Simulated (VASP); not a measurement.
# Band gap of CaF2 at several levels of theory, part 2 of 2

Aim: the gap of CaF2 on one structure at many levels of theory. The starting structure is a measured crystal structure from the Crystallography Open Database. Cell and atoms stay as given. Meshes and data sets differ where the inputs say so.

VASP 6.6.1.

Results so far: LDA 6.943 eV; PBE 7.318 eV; r2SCAN 7.985 eV.

## (5) Bands with TB-mBJ

Level of this step: TB-mBJ; plane waves and PAW (Ca_sv, F) (VASP).

TB-mBJ is a local potential fitted to gaps: it costs far less than a hybrid but gives no energy. Its energies, forces and stress mean nothing.

The input, INCAR:

```
SYSTEM = CaF2
PREC = Accurate
ENCUT = 460
EDIFF = 1E-06
NELM = 150
ISMEAR = 0
SIGMA = 0.03
LREAL = .FALSE.
ALGO = Normal
METAGGA = MBJ
LASPH = .TRUE.
NBANDS = 25
LORBIT = 11
LWAVE = .FALSE.
LCHARG = .FALSE.
KPAR = 4
```

The input, POSCAR:

```
CaF2
1.0
    0.0000000000      2.7254750000      2.7254750000
    2.7254750000      0.0000000000      2.7254750000
    2.7254750000      2.7254750000      0.0000000000
Ca F
1 2
Direct
    0.5000000000      0.5000000000      0.5000000000
    0.7500000000      0.7500000000      0.7500000000
    0.2500000000      0.2500000000      0.2500000000
```

The input, KPOINTS:

```
Automatic mesh
0
Gamma
8 8 8
0 0 0
```

The input, KPOINTS_OPT:

```
Line mode
10
Line-mode
Reciprocal
  0.00000000   0.00000000   0.00000000 GAMMA
  0.50000000   0.00000000   0.50000000 X

  0.50000000   0.00000000   0.50000000 X
  0.50000000   0.25000000   0.75000000 W

  0.50000000   0.25000000   0.75000000 W
  0.37500000   0.37500000   0.75000000 K

  0.37500000   0.37500000   0.75000000 K
  0.00000000   0.00000000   0.00000000 GAMMA

  0.00000000   0.00000000   0.00000000 GAMMA
  0.50000000   0.50000000   0.50000000 L

  0.50000000   0.50000000   0.50000000 L
  0.62500000   0.25000000   0.62500000 U

  0.62500000   0.25000000   0.62500000 U
  0.50000000   0.25000000   0.75000000 W

  0.50000000   0.25000000   0.75000000 W
  0.50000000   0.50000000   0.50000000 L

  0.50000000   0.50000000   0.50000000 L
  0.37500000   0.37500000   0.75000000 K

  0.62500000   0.25000000   0.62500000 U
  0.50000000   0.00000000   0.50000000 X
```

Potentials, in the order of the species: Ca_sv and F (PBE family, release 64).

On the command line:

```bash
$ mpirun -np 4 vasp_std
```

Numbers of over 12 decimals in the logs are rounded to 6 here.

Output:

```text
[banner, memory and clock lines left out]
running    4 mpi-ranks, on    1 nodes
[...]
[... a notice as in an earlier step ...]

 LDA part: xc-table for (None), standard interpolation
 POSCAR, INCAR and KPOINTS ok, starting setup
[...]
entering main loop
       N       E                     dE             d eps       ncg     rms          rms(c)
DAV:   1     0.270859579308E+03    0.27086E+03   -0.11931E+04  1458   0.882E+02
DAV:   2     0.756560249988E+02   -0.19520E+03   -0.18836E+03  1683   0.278E+02
DAV:   3     0.651113997048E+02   -0.10545E+02   -0.10384E+02  2475   0.603E+01
DAV:   4     0.649203150788E+02   -0.19108E+00   -0.19094E+00  1563   0.568E+00
[...]
DAV:  43     0.672235853085E+02   -0.76136E-05   -0.10985E-10   752   0.799E-05    0.441E-06
DAV:  44     0.672235799540E+02   -0.53545E-05   -0.16324E-11   752   0.297E-05    0.216E-06
DAV:  45     0.672235800290E+02    0.74978E-07    0.10740E-12   752   0.114E-05
   1 F= 0.67223580E+02 E0= 0.67223580E+02  d E =-.249090E-30
 Start KPOINTS_OPT (optional k-point list driver)
k-point batch [1-29\100]
       N       E                     dE             ncg
DAV:   1    -0.120520471444E+04   -0.21354E+05     1450
DAV:   2    -0.731974418229E+04   -0.61145E+04     1715
DAV:   3    -0.762545122938E+04   -0.30571E+03     2310
DAV:   4    -0.762978444895E+04   -0.43332E+01     1613
DAV:   5    -0.762983420831E+04   -0.49759E-01     1637
DAV:   6    -0.762983531622E+04   -0.11079E-02     1606
DAV:   7    -0.762983535109E+04   -0.34867E-04     1600
DAV:   8    -0.762983535224E+04   -0.11546E-05     1131
DAV:   9    -0.762983535236E+04   -0.11579E-06      914
[...]
k-point batch [88-100\100]
       N       E                     dE             ncg
DAV:   1     0.120308877139E+05   -0.11837E+05      650
DAV:   2     0.923962681063E+04   -0.27913E+04      746
DAV:   3     0.909589306279E+04   -0.14373E+03     1067
DAV:   4     0.909464884936E+04   -0.12442E+01      677
DAV:   5     0.909463418096E+04   -0.14668E-01      768
DAV:   6     0.909463388101E+04   -0.29994E-03      705
DAV:   7     0.909463387268E+04   -0.83373E-05      767
DAV:   8     0.909463387246E+04   -0.21909E-06      433
```

The job ended after 47 s (4 MPI ranks of AMD EPYC 7R13 (Zen 3), shared host; peak memory 0.66 GiB; 3 min of CPU time).

OUTCAR, selected parts (step 5):

```text
  Total     -100.3463456   -100.3463456   -100.3463456     -0.0000000      0.0000000     -0.0000000
  in kB    -3970.5945260  -3970.5945260  -3970.5945260     -0.0000000      0.0000000     -0.0000000
  external PRESSURE =   -3970.5945260 kB  Pullay stress =       0.0000000 kB

 POSITION                                       TOTAL-FORCE (eV/Angst)
 -----------------------------------------------------------------------------------
      2.72547      2.72547      2.72547         0.000000     -0.000000      0.000000
      4.08821      4.08821      4.08821         0.000000      0.000000      0.000000
      1.36274      1.36274      1.36274        -0.000000     -0.000000     -0.000000
 -----------------------------------------------------------------------------------
    total drift:                                0.000000      0.000000      0.000000

  FREE ENERGIE OF THE ION-ELECTRON SYSTEM (eV)
  ---------------------------------------------------
  free  energy   TOTEN  =        67.2235800290 eV

  energy  without entropy=       67.2235800290  energy(sigma->0) =       67.22358003

[... 2 parts as in an earlier step ...]

[... 1 further part left out ...]
[key lines of the parts left out:]
E-fermi :   0.8321
```

TB-mBJ gives a direct gap of 10.271 eV. The least gap is +3.328 eV from that of LDA.

## (6) Bands with HSE06

HSE06 mixes in a quarter of exact exchange at short range, at far higher cost; in semiconductors this cures much of the gap error, while metals seldom gain. This run uses a 5×5×5 mesh. Its starting orbitals come from a semilocal run on the same mesh, not shown.

The input, INCAR:

```
SYSTEM = CaF2
PREC = Accurate
ENCUT = 460
EDIFF = 1E-06
NELM = 100
ISMEAR = 0
SIGMA = 0.03
LREAL = .FALSE.
ALGO = Normal
LHFCALC = .TRUE.
AEXX = 0.25
GGA = PE
HFSCREEN = 0.2
LASPH = .TRUE.
NBANDS = 18
PRECFOCK = Fast
LORBIT = 11
LWAVE = .FALSE.
LCHARG = .FALSE.
KPAR = 4
```

POSCAR is that of step 5.

The input, KPOINTS:

```
Automatic mesh
0
Gamma
5 5 5
0 0 0
```

KPOINTS_OPT is that of step 5.

On the command line:

```bash
$ mpirun -np 4 vasp_std
```

Output:

```text
[banner, memory and clock lines left out]
running    4 mpi-ranks, on    1 nodes
[...]
LDA part: xc-table for (Slater+PW92), standard interpolation
 found WAVECAR, reading the header
 POSCAR, INCAR and KPOINTS ok, starting setup
[...]
reading WAVECAR
 the WAVECAR file was read successfully
 initial charge from wavefunction
 entering main loop
       N       E                     dE             d eps       ncg     rms          rms(c)
DAV:   1    -0.206951048103E+02   -0.20695E+02   -0.15883E+00   384   0.111E+01    0.161E+00
DAV:   2    -0.206410457354E+02    0.54059E-01   -0.15326E-01   360   0.423E+00    0.630E-01
DAV:   3    -0.206353972185E+02    0.56485E-02   -0.60712E-02   386   0.183E+00    0.367E-01
DAV:   4    -0.206358155140E+02   -0.41830E-03   -0.22936E-03   468   0.427E-01    0.246E-01
DAV:   5    -0.206352824136E+02    0.53310E-03   -0.87116E-04   390   0.289E-01    0.112E-01
DAV:   6    -0.206352101658E+02    0.72248E-04   -0.13569E-04   428   0.118E-01    0.591E-02
[...]
DAV:   9    -0.206351733010E+02    0.40825E-06   -0.24468E-06   362   0.160E-02
   1 F= -.20635173E+02 E0= -.20635173E+02  d E =-.312203E-11
 Start KPOINTS_OPT (optional k-point list driver)
k-point batch [1-10\100]
       N       E                     dE             ncg
DAV:   1    -0.838056239838E+03   -0.50477E+04      360
DAV:   2    -0.323401303456E+04   -0.23960E+04      418
DAV:   3    -0.341195748223E+04   -0.17794E+03      548
DAV:   4    -0.341777000861E+04   -0.58125E+01      490
DAV:   5    -0.341789360727E+04   -0.12360E+00      518
DAV:   6    -0.341789517480E+04   -0.15675E-02      480
DAV:   7    -0.341789519674E+04   -0.21939E-04      508
DAV:   8    -0.341789519719E+04   -0.45157E-06      332
[...]
k-point batch [91-100\100]
       N       E                     dE             ncg
DAV:   1    -0.871795639163E+03   -0.98588E+04      360
DAV:   2    -0.322096613766E+04   -0.23492E+04      398
DAV:   3    -0.341028914259E+04   -0.18932E+03      544
DAV:   4    -0.341449085546E+04   -0.42017E+01      472
DAV:   5    -0.341457825065E+04   -0.87395E-01      584
DAV:   6    -0.341458073700E+04   -0.24864E-02      528
DAV:   7    -0.341458081054E+04   -0.73544E-04      608
DAV:   8    -0.341458081278E+04   -0.22370E-05      400
DAV:   9    -0.341458081283E+04   -0.55757E-07      240
```

Elapsed: 20 min, on 4 MPI ranks; peak memory 1.1 GiB.

Parts of OUTCAR (step 6):

```text
 POSITION                                       TOTAL-FORCE (eV/Angst)
 -----------------------------------------------------------------------------------
      2.72547      2.72547      2.72547        -0.000000      0.000000      0.000000
      4.08821      4.08821      4.08821         0.000000     -0.000000      0.000000
      1.36274      1.36274      1.36274        -0.000000     -0.000000     -0.000000
 -----------------------------------------------------------------------------------
    total drift:                                0.000000     -0.000000      0.000000

  FREE ENERGIE OF THE ION-ELECTRON SYSTEM (eV)
  ---------------------------------------------------
  free  energy   TOTEN  =       -20.6351733010 eV

  energy  without entropy=      -20.6351733010  energy(sigma->0) =      -20.63517330

[... 1 part as in an earlier step ...]

[... 2 further parts left out ...]
[key lines of the parts left out:]
E-fermi :  -2.4902
```

HSE06 gives a least gap of 9.405 eV, and a least direct gap of 9.675 eV. The least gap is +2.462 eV from that of LDA, on another mesh, which alone can move a gap by some hundredths of an eV.

## (7) Bands with PBE0

PBE0 keeps a quarter of exact exchange at all ranges; it tends to overshoot small gaps. This run uses a 5×5×5 mesh. It starts from the orbitals of an earlier run, not shown.

INCAR, as its differences from that of step 6:

```diff
@@ -12,3 +12,2 @@
 GGA = PE
-HFSCREEN = 0.2
 LASPH = .TRUE.
@@ -16,2 +15,3 @@
 PRECFOCK = Fast
+HFRCUT = -1
 LORBIT = 11
```

POSCAR is that of step 6.

KPOINTS is that of step 6.

KPOINTS_OPT is that of step 6.

On the command line:

```bash
$ mpirun -np 4 vasp_std
```

Output:

```text
[banner, memory and clock lines left out]
running    4 mpi-ranks, on    1 nodes
[...]
LDA part: xc-table for (Slater+PW92), standard interpolation
 found WAVECAR, reading the header
 POSCAR, INCAR and KPOINTS ok, starting setup
[...]
HFRCUT set to (new)   10.651056
 reading WAVECAR
 the WAVECAR file was read successfully
 initial charge from wavefunction
 entering main loop
       N       E                     dE             d eps       ncg     rms          rms(c)
DAV:   1    -0.213683768998E+02   -0.21368E+02   -0.14822E+00   392   0.109E+01    0.154E+00
DAV:   2    -0.213264753297E+02    0.41902E-01   -0.13605E-01   360   0.408E+00    0.661E-01
DAV:   3    -0.213186474104E+02    0.78279E-02   -0.62874E-02   390   0.189E+00    0.347E-01
DAV:   4    -0.213196544812E+02   -0.10071E-02   -0.31926E-03   438   0.459E-01    0.254E-01
DAV:   5    -0.213190871468E+02    0.56733E-03   -0.86430E-04   398   0.293E-01    0.117E-01
DAV:   6    -0.213190223609E+02    0.64786E-04   -0.21297E-04   414   0.140E-01    0.582E-02
[...]
DAV:   9    -0.213189938694E+02   -0.60858E-06   -0.32556E-06   384   0.167E-02
   1 F= -.21318994E+02 E0= -.21318994E+02  d E =-.849206E-33
 Start KPOINTS_OPT (optional k-point list driver)
k-point batch [1-10\100]
       N       E                     dE             ncg
DAV:   1    -0.898167465321E+03   -0.51078E+04      360
DAV:   2    -0.333119993201E+04   -0.24330E+04      418
DAV:   3    -0.350993853976E+04   -0.17874E+03      546
DAV:   4    -0.351574446492E+04   -0.58059E+01      490
DAV:   5    -0.351586802450E+04   -0.12356E+00      518
DAV:   6    -0.351586957697E+04   -0.15525E-02      488
DAV:   7    -0.351586959854E+04   -0.21570E-04      510
DAV:   8    -0.351586959895E+04   -0.40969E-06      324
[...]
k-point batch [91-100\100]
       N       E                     dE             ncg
DAV:   1    -0.933547596303E+03   -0.99205E+04      360
DAV:   2    -0.331869206454E+04   -0.23851E+04      396
DAV:   3    -0.350834928366E+04   -0.18966E+03      544
DAV:   4    -0.351248224163E+04   -0.41330E+01      462
DAV:   5    -0.351257068922E+04   -0.88448E-01      574
DAV:   6    -0.351257328652E+04   -0.25973E-02      536
DAV:   7    -0.351257336163E+04   -0.75107E-04      592
DAV:   8    -0.351257336400E+04   -0.23692E-05      440
DAV:   9    -0.351257336406E+04   -0.59525E-07      256
```

It took 26 min on 4 MPI ranks; peak memory 0.77 GiB.

Parts of OUTCAR (step 7):

```text
 POSITION                                       TOTAL-FORCE (eV/Angst)
 -----------------------------------------------------------------------------------
      2.72547      2.72547      2.72547        -0.000000      0.000000     -0.000000
      4.08821      4.08821      4.08821        -0.000000     -0.000000     -0.000000
      1.36274      1.36274      1.36274         0.000000      0.000000      0.000000
 -----------------------------------------------------------------------------------
    total drift:                               -0.000000     -0.000000     -0.000000

  FREE ENERGIE OF THE ION-ELECTRON SYSTEM (eV)
  ---------------------------------------------------
  free  energy   TOTEN  =       -21.3189938694 eV

  energy  without entropy=      -21.3189938694  energy(sigma->0) =      -21.31899387

[... 2 parts as in an earlier step ...]

[... 1 further part left out ...]
[key lines of the parts left out:]
E-fermi :  -2.7748
```

PBE0 gives a least gap of 10.143 eV, and a least direct gap of 10.414 eV. The least gap is +3.200 eV from that of LDA, on another mesh, which alone can move a gap by some hundredths of an eV.

## (8) Bands with r2SCAN-EpsX

Here the share of exact exchange is set to the inverse of the computed dielectric constant, since screening weakens exchange. This run uses a 5×5×5 mesh. It starts from the orbitals of an earlier run, not shown.

INCAR, as its differences from that of step 7:

```diff
@@ -10,4 +10,4 @@
 LHFCALC = .TRUE.
-AEXX = 0.25
-GGA = PE
+AEXX = 0.432
+METAGGA = R2SCAN
 LASPH = .TRUE.
```

POSCAR is that of step 7.

KPOINTS is that of step 7.

KPOINTS_OPT is that of step 7.

On the command line:

```bash
$ mpirun -np 4 vasp_std
```

Output:

```text
[banner, memory and clock lines left out]
running    4 mpi-ranks, on    1 nodes
[...]
[... a notice as in an earlier step ...]

 LDA part: xc-table for (None), standard interpolation
 found WAVECAR, reading the header
 POSCAR, INCAR and KPOINTS ok, starting setup
[...]
HFRCUT set to (new)   10.651056
 reading WAVECAR
 the WAVECAR file was read successfully
 initial charge from wavefunction
 entering main loop
       N       E                     dE             d eps       ncg     rms          rms(c)
DAV:   1    -0.292939166070E+02   -0.29294E+02   -0.27454E+00   384   0.174E+01    0.178E+00
DAV:   2    -0.292928998911E+02    0.10167E-02   -0.24925E-01   416   0.554E+00    0.107E+00
DAV:   3    -0.292569010819E+02    0.35999E-01   -0.11315E-01   410   0.282E+00    0.454E-01
DAV:   4    -0.292602211117E+02   -0.33200E-02   -0.25059E-02   398   0.117E+00    0.408E-01
[...]
DAV:   9    -0.292585147605E+02    0.14929E-04   -0.15095E-05   424   0.326E-02    0.180E-02
DAV:  10    -0.292585125516E+02    0.22089E-05   -0.61369E-06   464   0.196E-02    0.120E-02
DAV:  11    -0.292585120829E+02    0.46872E-06   -0.93544E-07   336   0.990E-03
   1 F= -.29258512E+02 E0= -.29258512E+02  d E =-.282796E-38
 Start KPOINTS_OPT (optional k-point list driver)
k-point batch [1-10\100]
       N       E                     dE             ncg
DAV:   1    -0.115775616125E+04   -0.53674E+04      360
DAV:   2    -0.384975428344E+04   -0.26920E+04      406
DAV:   3    -0.406879830365E+04   -0.21904E+03      524
DAV:   4    -0.407611577131E+04   -0.73175E+01      490
DAV:   5    -0.407629262959E+04   -0.17686E+00      518
DAV:   6    -0.407629541658E+04   -0.27870E-02      496
DAV:   7    -0.407629545911E+04   -0.42526E-04      538
DAV:   8    -0.407629545978E+04   -0.67233E-06      394
[...]
k-point batch [91-100\100]
       N       E                     dE             ncg
DAV:   1    -0.119220809574E+04   -0.10179E+05      360
DAV:   2    -0.383718788747E+04   -0.26450E+04      382
DAV:   3    -0.406693768649E+04   -0.22975E+03      540
DAV:   4    -0.407311647691E+04   -0.61788E+01      520
DAV:   5    -0.407322418455E+04   -0.10771E+00      500
DAV:   6    -0.407322696750E+04   -0.27829E-02      558
DAV:   7    -0.407322705320E+04   -0.85705E-04      552
DAV:   8    -0.407322705573E+04   -0.25297E-05      428
DAV:   9    -0.407322705579E+04   -0.59754E-07      392
```

The job ended after 19 min (4 MPI ranks; peak memory 0.81 GiB; 76 min of CPU time).

From OUTCAR (step 8):

```text
 POSITION                                       TOTAL-FORCE (eV/Angst)
 -----------------------------------------------------------------------------------
      2.72547      2.72547      2.72547         0.000000     -0.000000      0.000000
      4.08821      4.08821      4.08821        -0.000000     -0.000000      0.000000
      1.36274      1.36274      1.36274         0.000000      0.000000     -0.000000
 -----------------------------------------------------------------------------------
    total drift:                               -0.000000      0.000000      0.000000

  FREE ENERGIE OF THE ION-ELECTRON SYSTEM (eV)
  ---------------------------------------------------
  free  energy   TOTEN  =       -29.2585120829 eV

  energy  without entropy=      -29.2585120829  energy(sigma->0) =      -29.25851208

[... 2 parts as in an earlier step ...]

[... 1 further part left out ...]
[key lines of the parts left out:]
E-fermi :  -4.5566
```

r2SCAN-EpsX gives a least gap of 12.444 eV, and a least direct gap of 12.723 eV. The least gap is +5.501 eV from that of LDA, on another mesh, which alone can move a gap by some hundredths of an eV.

## (9) All runs side by side

```
      level  gap (eV)  least direct gap (eV)   mesh  core minutes
        LDA     6.943                  7.205  8×8×8          1.07
        PBE     7.318                  7.576  8×8×8          1.19
     r2SCAN     7.985                  8.244  8×8×8          4.47
     TB-mBJ    10.271                 10.271  8×8×8          3.13
      HSE06     9.405                  9.675  5×5×5          80.0
       PBE0    10.143                 10.414  5×5×5         104.0
r2SCAN-EpsX    12.444                 12.723  5×5×5          76.2
```

Core minutes are wall time times ranks of the run shown, on a shared host.

## (10) What came out

```
gap, LDA         : 6.943 eV
gap, PBE         : 7.318 eV
gap, r2SCAN      : 7.985 eV
gap, TB-mBJ      : 10.271 eV
gap, HSE06       : 9.405 eV
gap, PBE0        : 10.143 eV
gap, r2SCAN-EpsX : 12.444 eV
```

**Reading.** Without spin-orbit coupling the gap of CaF2 runs from 6.943 eV (LDA) to 12.444 eV (r2SCAN-EpsX). HSE06 gives +2.09 eV from PBE, on another mesh, which alone can move a gap by some hundredths of an eV. TB-mBJ lies +0.87 eV from HSE06, on another mesh, which alone can move a gap by some hundredths of an eV. The levels disagree on whether the gap is direct; it is with TB-mBJ. These are gaps between Kohn-Sham or generalised Kohn-Sham levels of a static lattice, without excitons or temperature. Further runs on this material are not shown.

[Lines on the potential files, build, host, timing and source positions are cut from VASP's logs without a mark.]

[Logs are printed without paths, hosts, clocks, repeated set-up lines and the standing remarks that a program may print on its own settings, such as how far it seeks lower states.]

[Hosts, paths, dates, database ids (printed as entryN), source tags and the programs' standing remarks are cut or masked in the printed files.]
